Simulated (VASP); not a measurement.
Si: single point with LDA

Si:

```
Si
1.0
     3.87774    0.00000    0.00000
    -1.93887    3.35822    0.00000
     0.00000    0.00000    6.40851
Si
4
Direct
  0.33333 0.66667 0.06289
  0.66667 0.33333 0.56289
  0.33333 0.66667 0.43711
  0.66667 0.33333 0.93711
```

This cell differs from its parent crystal: volume scaled by 1.06, then relaxed in part.

```
Program                : VASP 6.6.1
Task                   : single point
Functional             : LDA
Potentials or basis    : VASP PAW LDA potentials, release 64 (Si)
Cutoff                 : 520 eV
k mesh                 : 12 × 12 × 6
Occupations            : gaussian, width 0.02 eV
Spin                   : no spin polarisation
Dipole correction      : no
Further INCAR settings : ALGO = Normal; EDIFF = 1e-06; NBANDS = 16
```

| Property | Result |
| --- | --- |
| Pressure | -4.9 GPa |
| Largest force | 0.009 eV/Å |
| Band gap on the k mesh | 0.38 eV, indirect (least direct gap 0.83 eV) |

Forces in eV/Å, atoms in the order of the input:
```
Si   0.000  0.000 -0.009
Si   0.000  0.000 -0.009
Si   0.000  0.000  0.009
Si   0.000  0.000  0.009
```

Levels at points of the mesh, in eV from the valence-band top:
```
           k point  band 6  band 7  band 8  band 9  band 10  band 11
(0.00, 0.00, 0.00)   -0.32    0.00    0.00    0.83     1.99     1.99
(0.50, 0.00, 0.00)   -2.94   -2.87   -1.39    0.38     2.20     2.94
(0.00, 0.00, 0.50)   -0.89   -0.89   -0.89    1.61     1.61     2.94
(0.50, 0.00, 0.50)   -2.37   -2.33   -2.33    0.81     0.81     1.66
```

It took 98 s on 1 thread of Intel(R) Xeon(R) Platinum 8488C (Sapphire Rapids) (shared host), peak memory 0.2 GiB.

 A k mesh can miss the band edges.
